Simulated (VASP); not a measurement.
# Li2Pt (P6/mmm) in VASP: notebook

The runs below take Li2Pt through single point, relaxation of cell and atoms, with r2SCAN, BLYP+D3(BJ).

All numbers are computed with VASP 6.6.1; they aren't measurements. Logs are shortened: lines on timing, memory, paths and dates and some standing lists are left out, and cuts for length are marked.

**1. The cell of the first run**

The structure is hexagonal, space group P6/mmm (No. 191). Conventional cell: a = 4.186 Å, b = 4.186 Å, c = 2.643 Å, α = 90.00°, β = 90.00°, γ = 120.00°. Li (site symmetry -6m2) has 5 Li at 2.42 to 2.64 Å and 6 Pt at 2.75 Å within 3.2 Å. Within 3.5 Å of Pt (site symmetry 6/mmm) lie 2 Pt at 2.64 Å and 12 Li at 2.75 Å.

**2. Single point, r2SCAN**

File POSCAR:

```
Li2Pt
1.0
    4.1859616142      0.0000000000      0.0000000000
   -2.0929808071      3.6251490972      0.0000000000
    0.0000000000      0.0000000000      2.6433883705
Li Pt
2 1
Direct
    0.3333333333      0.6666666667      0.5000000000
    0.6666666667      0.3333333333      0.5000000000
    0.0000000000      0.0000000000      0.0000000000
```

File INCAR.step1:

```
PREC = Accurate
ENCUT = 830
ISMEAR = 0
SIGMA = 0.05
LREAL = F
LASPH = T
NELM = 120
NBANDS = 15
GGA = PE
ALGO = Normal
EDIFF = 1E-5
LWAVE = T
LCHARG = F
GGA_COMPAT = F
```

File INCAR.step2:

```
PREC = Accurate
ENCUT = 830
EDIFF = 1E-6
ISMEAR = 0
SIGMA = 0.05
LREAL = F
LASPH = T
NELM = 120
ALGO = Normal
ISIF = 2
LWAVE = F
LCHARG = F
METAGGA = R2SCAN
LMIXTAU = T
NBANDS = 15
ISTART = 1
GGA_COMPAT = F
```

File KPOINTS:

```
regular mesh
0
Gamma
  8 8 11
```

Potentials or basis: VASP PAW PBE potentials, release 64 (Li_sv, Pt).

Command:

```
$ cat potpaw_PBE.64/Li_sv/POTCAR potpaw_PBE.64/Pt/POTCAR > POTCAR
$ cp INCAR.step1 INCAR
$ mpirun -np 1 vasp_std > vasp.out
$ cp INCAR.step2 INCAR
$ mpirun -np 1 vasp_std > vasp.out
```

OUTCAR:

```text
PREC = Accurate
   ENCUT = 830
   EDIFF = 1E-6
   ISMEAR = 0
   LREAL = F
   LASPH = T
   NELM = 120
   ISIF = 2
   METAGGA = R2SCAN
   ISTART = 1

 ion  position               nearest neighbor table
   1  0.333  0.667  0.500-   2 2.42   2 2.42   2 2.42   3 2.75   3 2.75   3 2.75   3 2.75   3 2.75
                             3 2.75
   2  0.667  0.333  0.500-   1 2.42   1 2.42   1 2.42   3 2.75   3 2.75   3 2.75   3 2.75   3 2.75
                             3 2.75
   3  0.000  0.000  0.000-   1 2.75   2 2.75   1 2.75   2 2.75   2 2.75   2 2.75   1 2.75   1 2.75
                             2 2.75   2 2.75   1 2.75   1 2.75

  LATTYP: Found a hexagonal cell.
 ALAT       =     4.1859616142
 C/A-ratio  =     0.6314889180

  Lattice vectors:

 A1 = (   4.1859616142,   0.0000000000,   0.0000000000)
 A2 = (  -2.0929808071,   3.6251490972,   0.0000000000)
 A3 = (   0.0000000000,   0.0000000000,   2.6433883705)

Analysis of symmetry for initial positions (statically):
=====================================================================
 Subroutine PRICEL returns:
 Original cell was already a primitive cell.

 Routine SETGRP: Setting up the symmetry group for a
 hexagonal supercell.

 Subroutine GETGRP returns: Found 24 space group operations
 (whereof 24 operations were pure point group operations)
 out of a pool of 24 trial point group operations.

The static configuration has the point symmetry D_6h.

Analysis of symmetry for dynamics (positions and initial velocities):
=====================================================================
 Subroutine PRICEL returns:
 Original cell was already a primitive cell.

 Routine SETGRP: Setting up the symmetry group for a
 hexagonal supercell.

 Subroutine GETGRP returns: Found 24 space group operations
 (whereof 24 operations were pure point group operations)
 out of a pool of 24 trial point group operations.

The dynamic configuration has the point symmetry D_6h.

 Subroutine INISYM returns: Found 24 space group operations
 (whereof 24 operations are pure point group operations),
 and found     1 'primitive' translations

----------------------------------------------------------------------------------------

                                     Primitive cell

  volume of cell :      40.1127

  direct lattice vectors                    reciprocal lattice vectors
     4.185961614  0.000000000  0.000000000     0.238893734  0.137925362  0.000000000
    -2.092980807  3.625149097  0.000000000     0.000000000  0.275850723  0.000000000
     0.000000000  0.000000000  2.643388370     0.000000000  0.000000000  0.378302338

  length of vectors
     4.185961614  4.185961614  2.643388370     0.275850723  0.275850723  0.378302338

  position of ions in fractional coordinates (direct lattice)
     0.333333333  0.666666667  0.500000000
     0.666666667  0.333333333  0.500000000
     0.000000000  0.000000000  0.000000000

  ion indices of the primitive-cell ions
   primitive index   ion index
                 1           1
                 2           2
                 3           3

----------------------------------------------------------------------------------------

 KPOINTS: regular mesh

Automatic generation of k-mesh.
 Grid dimensions read from file:
 generate k-points for:    8    8   11

 Generating k-lattice:

  Cartesian coordinates                     Fractional coordinates (reciprocal lattice)
     0.029861717  0.017240670  0.000000000     0.125000000  0.000000000  0.000000000
     0.000000000  0.034481340  0.000000000     0.000000000  0.125000000  0.000000000
     0.000000000  0.000000000  0.034391122     0.000000000  0.000000000  0.090909091

  Length of vectors
     0.034481340  0.034481340  0.034391122

  Shift w.r.t. Gamma in fractional coordinates (k-lattice)
     0.000000000  0.000000000  0.000000000

 Subroutine IBZKPT returns following result:
 ===========================================

 Found     60 irreducible k-points:

 Following reciprocal coordinates:
            Coordinates               Weight
  0.000000  0.000000  0.000000      1.000000
  0.125000  0.000000  0.000000      6.000000
  0.250000  0.000000  0.000000      6.000000
  0.375000 -0.000000  0.000000      6.000000
  0.500000  0.000000  0.000000      3.000000
  0.125000  0.125000  0.000000      6.000000
[... 16 lines left out ...]
  0.250000  0.000000  0.181818     12.000000
  0.375000 -0.000000  0.181818     12.000000
 [... further k-points ...]
   k-points           NKPTS =     60   k-points in BZ     NKDIM =     60   number of bands    NBANDS=     15
   number of dos      NEDOS =    301   number of ions     NIONS =      3
   total plane-waves  NPLWV =  44800
   dimension x,y,z NGX =    40 NGY =   40 NGZ =   28
   dimension x,y,z NGXF=    80 NGYF=   80 NGZF=   56
   ions per type =               2   1
   NGX,Y,Z   is equivalent  to a cutoff of  15.89, 15.89, 17.61 a.u.
   NGXF,Y,Z  is equivalent  to a cutoff of  31.77, 31.77, 35.22 a.u.
 SYSTEM =  unknown system
   PREC   = accura    normal or accurate (medium, high low for compatibility)
   ISTART =      1    job   : 0-new  1-cont  2-samecut
   ICHARG =      0    charge: 1-file 2-atom 10-const
   ISPIN  =      1    spin polarized calculation?
   LNONCOLLINEAR =      F non collinear calculations
   LSORBIT =      F    spin-orbit coupling
   LASPH  =      T    aspherical Exc in radial PAW
   ENCUT  =  830.0 eV  61.00 Ry    7.81 a.u.   9.83  9.83  6.21*2*pi/ulx,y,z
   NELM   =    120;   NELMIN=  2; NELMDL=  0     # of ELM steps
   EDIFF  = 0.1E-05   stopping-criterion for ELM
   LREAL  =      F    real-space projection
   EDIFFG = 0.1E-04   stopping-criterion for IOM
   NSW    =      0    number of steps for IOM
   IBRION =     -1    ionic relax: 0-MD 1-quasi-New 2-CG
   NFREE  =      0    steps in history (QN), initial steepest desc. (CG)
   ISIF   =      2    stress and relaxation
   ISYM   =      2    0-nonsym 1-usesym 2-fastsym
   POTIM  = 0.5000    time-step for ionic-motion
   TEBEG  =    0.0;   TEEND  =   0.0 temperature during run
   PSTRESS=    0.0 pullay stress
   NELECT =      16.0000    total number of electrons
   NUPDOWN=      -1.0000    fix difference up-down
   EMIN   =  10.00;   EMAX   =-10.00  energy-range for DOS
   EFERMI =   0.00;   METHOD = LEGACY
   ISMEAR =     0;   SIGMA  =   0.05  broadening in eV -4-tet -1-fermi 0-gaus
   EFERMI_NEDOS =   21; number of points for ismear=-14 and -15
   IALGO  =     38    algorithm
   IMIX   =      4    mixing-type and parameters
     AMIX     =   0.40;   BMIX     =  1.00
     AMIX_MAG =   1.60;   BMIX_MAG =  1.00
  volume/ion in A,a.u.               =      13.37        90.23
  Fermi-wavevector in a.u.,A,eV,Ry     =   1.205094  2.277297 19.759070  1.452251
  Thomas-Fermi vector in A             =   2.340800
   LORBIT       =      0    0 simple, 1 ext, 2 COOP (PROOUT), +10 PAW based schemes
   METAGGA = R2SCAN    functional components
   LHFCALC =     F    Hartree Fock is set to
   AEXX    =    0.0000 exact exchange contribution
   IVDW    =     0    specifies the selected vdW correction
   LEPSILON=     F    determine dielectric tensor
   LRPA    =     F    only Hartree local field effects (RPA)
 non-spin polarized calculation
 Gauss-broadening in eV      SIGMA  =   0.05
  energy-cutoff  :      830.00
  volume of cell :       40.11
 maximum number of plane-waves:      2190
 NGX is ok and might be reduce to    40
   NGX = 19   NGY = 19   NGZ = 13

 number of electron      16.0000002 magnetization

 Free energy of the ion-electron system (eV)
  ---------------------------------------------------
  ext. energy  EPLUGINS =         0.00000000
  ---------------------------------------------------
  free energy    TOTEN  =       -58.02616332 eV

  energy without entropy =      -58.02544186  energy(sigma->0) =      -58.02580259

 E-fermi :   5.2736     XC(G=0): -10.9538

 val. band max:        5.1129305056   @ k =   0.3750  -0.0000   0.0909
 cond. band min:       5.3034569703   @ k =   0.3750   0.1250   0.1818
 fundamental gap:      0.1905264647
 Fermi energy:         5.2736022071

 k-point     1 :       0.0000    0.0000    0.0000
  band No.  band energies     occupation
      1     -42.2521      2.00000
      2     -42.1502      2.00000
      3      -1.8631      2.00000
      4       0.5312      2.00000
      5       1.6482      2.00000
      6       1.6482      2.00000
      7       4.5145      2.00000
      8       4.5145      2.00000
      9       9.0763      0.00000
     10       9.0763      0.00000
     11      12.1931      0.00000
     12      12.1931      0.00000
     13      15.1266      0.00000
     14      16.0486      0.00000
     15      18.1350      0.00000

 k-point     2 :       0.1250    0.0000    0.0000
  band No.  band energies     occupation
      1     -42.2486      2.00000
      2     -42.1536      2.00000
      3      -1.7655      2.00000
      4       0.5900      2.00000
      5       1.6501      2.00000
      6       1.7614      2.00000
      7       4.4956      2.00000
      8       4.5107      2.00000
      9       7.9621      0.00000
     10       8.3769      0.00000
     11      12.8024      0.00000
     12      13.0673      0.00000
     13      15.4918      0.00000
     14      16.6960      0.00000
     15      18.3993      0.00000

 k-point     3 :       0.2500    0.0000    0.0000
  band No.  band energies     occupation
      1     -42.2388      2.00000
      2     -42.1631      2.00000
      3      -1.5258      2.00000
      4       0.7715      2.00000
      5       1.7059      2.00000
      6       2.0757      2.00000
      7       4.4509      2.00000
      8       4.5015      2.00000
      9       6.1083      0.00000
     10       7.1936      0.00000
     11      13.2559      0.00000
     12      14.7901      0.00000
     13      16.4269      0.00000
     14      18.5939      0.00000
     15      19.1602      0.00000
[... 343 lines left out ...]
 k-point    23 :       0.2500    0.0000    0.1818
  band No.  band energies     occupation
      1     -42.2298      2.00000
      2     -42.1555      2.00000
      3      -0.3972      2.00000
      4       1.4142      2.00000
      5       1.9219      2.00000
      6       2.3013      2.00000
      7       3.0206      2.00000
      8       3.0636      2.00000
      9       7.4252      0.00000
     10       8.8091      0.00000
     11      13.2346      0.00000
     12      15.3134      0.00000
     13      15.3577      0.00000
     14      15.6841      0.00000
     15      19.2648      0.00000

 k-point    24 :       0.3750   -0.0000    0.1818
  band No.  band energies     occupation
      1     -42.2169      2.00000
      2     -42.1682      2.00000
      3      -0.0193      2.00000
      4       1.5225      2.00000
      5       2.0561      2.00000
      6       2.6076      2.00000
      7       2.9600      2.00000
      8       2.9923      2.00000
      9       5.7439      0.00000
     10       7.9466      0.00000
     11      13.3803      0.00000
     12      16.0133      0.00000
     13      16.3933      0.00000
     14      17.4466      0.00000
     15      21.3644      0.00000

 [... further k-points ...]
[... 5 lines left out ...]
  --------------------------------------------------------------------------------------
  -------------------------------------------------------------------------------------
  Total       -0.0566173     -0.0566173     -0.0650424      0.0000000     -0.0000000      0.0000000
  in kB       -2.2614017     -2.2614017     -2.5979140      0.0000000     -0.0000000      0.0000000
  external PRESSURE =      -2.3735725 kB  Pullay stress =       0.0000000 kB

 VOLUME and BASIS-vectors are now :
 -----------------------------------------------------------------------------
  energy-cutoff  :      830.00
  volume of cell :       40.11
      direct lattice vectors                 reciprocal lattice vectors
     4.185961614  0.000000000  0.000000000     0.238893734  0.137925362  0.000000000
    -2.092980807  3.625149097  0.000000000     0.000000000  0.275850723  0.000000000
     0.000000000  0.000000000  2.643388370     0.000000000  0.000000000  0.378302338

 POSITION                                       TOTAL-FORCE (eV/Angst)
 -----------------------------------------------------------------------------------
     -0.00000      2.41677      1.32169         0.000000      0.000000      0.000000
      2.09298      1.20838      1.32169        -0.000000     -0.000000     -0.000000
      0.00000      0.00000      0.00000        -0.000000      0.000000     -0.000000
 -----------------------------------------------------------------------------------
    total drift:                                0.000000      0.000000      0.000000

  FREE ENERGIE OF THE ION-ELECTRON SYSTEM (eV)
  ---------------------------------------------------
  free  energy   TOTEN  =       -58.0261633197 eV

  energy  without entropy=      -58.0254418577  energy(sigma->0) =      -58.02580259
```

Run time: 1.9 min. Hardware: 1 thread of Intel Xeon 6975P-C (Granite Rapids), shared host; peak memory 0.25 GiB.

Results:

```yaml
Free_energy: -58.0262 eV
Pressure: -0.2 GPa
Band_gap_on_the_k_mesh: zero (bands 8 and 9 overlap by 1.62 eV)
```

Caveat: the PAW data sets were made with another functional, which shifts forces and pressure a little; spin-orbit coupling is left out, which moves the levels of the heavy elements.

**3. Relaxation of cell and atoms, BLYP+D3(BJ)**

This run uses another cell than the first one, of 13.46 Å³/atom.

File INCAR:

```
SYSTEM = Li2Pt
  PREC = Accurate
  ENCUT = 750
  EDIFF = 1E-7
  ISMEAR = 0
  SIGMA = 0.05
  LREAL = .FALSE.
  LASPH = .TRUE.
  NELM = 120
  ALGO = Normal
  ISIF = 3
  LWAVE = .FALSE.
  LCHARG = .FALSE.
  GGA = B5
  ALDAX = 1.0
  AGGAX = 1.0
  AGGAC = 1.0
  ALDAC = 0.0
  IVDW = 12
  VDW_S6 = 1.0
  VDW_S8 = 2.6996
  VDW_A1 = 0.4298
  VDW_A2 = 4.2359
  IBRION = 2
  NSW = 80
  EDIFFG = -0.05
  GGA_COMPAT = .FALSE.
  NELMIN = 4
```

File KPOINTS:

```
Automatic mesh
0
G
  8 8 11
  0 0 0
```

File POSCAR:

```
Li2Pt
1.0
    4.1860000000      0.0000000000      0.0000000000
   -2.0930000000      3.6251820000      0.0000000000
    0.0000000000      0.0000000000      2.6610000000
Li Pt
2 1
Direct
    0.3333333333      0.6666666667      0.5000000000
    0.6666666667      0.3333333333      0.5000000000
    0.0000000000      0.0000000000      0.0000000000
```

Potentials or basis: VASP PAW PBE potentials, release 64 (Li_sv, Pt).

Command:

```
$ cat potpaw_PBE.64/Li_sv/POTCAR potpaw_PBE.64/Pt/POTCAR > POTCAR
$ mpirun -np 1 vasp_std > vasp.out
```

Run time: 83 s. Hardware: 1 thread of Intel Xeon 6975P-C (Granite Rapids), shared host; peak memory 0.24 GiB.

It converged, with:

- Free energy: -13.2963 eV
- Relaxed volume: 11.93 Å³/atom
- Relaxed cell: a = 3.960 Å, b = 3.960 Å, c = 2.634 Å, α = 90.00°, β = 90.00°, γ = 120.00°
- Space group after relaxing (to 0.1 Å): P6/mmm (No. 191)
- Energy gained by relaxing: 45.2 meV/atom
- Ionic steps: 4
- Pressure after relaxing: -0.1 GPa
- Band gap on the k mesh: zero (bands 8 and 9 overlap by 1.57 eV)
- Dispersion energy per atom: -1.054 eV

Stress tensor (GPa, compression positive):
```
-0.29  0.00  0.00
 0.00 -0.29  0.00
 0.00  0.00  0.14
```

The path:
```tsv
step	energy change (eV)	largest force (eV/Å)	pressure (GPa)	volume (Å³)
1	0.0000	0.0000	-7.69	40.38
2	-0.1161	0.0000	-1.03	36.72
3	-0.1198	0.0000	0.57	36.07
4	-0.1355	0.0000	-0.15	35.78
```

Final structure:
```
CELL_PARAMETERS angstrom
3.96042 0.00000 0.00000
-1.98021 3.42982 0.00000
0.00000 0.00000 2.63388
ATOMIC_POSITIONS crystal
Li 0.33333 0.66667 0.50000
Li 0.66667 0.33333 0.50000
Pt 0.00000 0.00000 0.00000
```

Levels at points of the mesh, in eV from the Fermi level:
```
           k point  band 5  band 6  band 7  band 8  band 9  band 10  band 11  band 12
(0.00, 0.00, 0.00)   -3.78   -3.78   -0.93   -0.93    4.33     4.33     7.34     7.34
(0.50, 0.00, 0.00)   -2.54   -2.42   -1.94   -1.14   -0.97     0.61     9.10    13.29
```

Caveat: the PAW data sets were made with another functional, which shifts forces and pressure a little; spin-orbit coupling is left out, which moves the levels of the heavy elements.
